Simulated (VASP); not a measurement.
**BaS (rock salt): computed properties**

These are LDA (Ceperley-Alder, Perdew-Zunger), VASP's LDA PAW potentials (set 64) (plane waves; VASP) values and carry that method's errors.

For BaS, the space group is Fm-3m (225). The cell is a = b = c = 6.3026 Å, α = β = γ = 90.00° and the volume per atom is 31.29 Å³/atom. The band gap (over mesh and band path) is 1.83 eV. The smallest direct gap (over mesh and band path) is 1.94 eV and the band-edge character without spin-orbit coupling comes out as indirect, Γ to X. The band gap with spin-orbit coupling is 1.77 eV and the density is 4.49 g/cm³. The optical Γ-point spectrum comes out as 154 (×3) cm⁻¹ without LO–TO splitting, which in this polar crystal lifts the longitudinal mode above the two transverse ones.

```xyz
2
Lattice="0.0000 3.1513 3.1513 3.1513 0.0000 3.1513 3.1513 3.1513 0.0000" Properties=species:S:1:pos:R:3 pbc="T T T"
Ba     0.0000     0.0000     0.0000
S      3.1513     3.1513     3.1513
```

Measured: a 6.389 Å (the computed value is smaller), as given by M J Lucero et al., Journal of Physics Condensed Matter (2012), arXiv:1111.4515. The calculation is for a static lattice, while the measured a holds thermal and zero-point effects, which are part of the difference.  Unless said otherwise, spin-orbit coupling is left out, though it shifts the bands of the heavy elements here.

The compound is BaS in the rock salt structure. It was relaxed first. Symmetry was kept, so distortions that lower it aren't found.
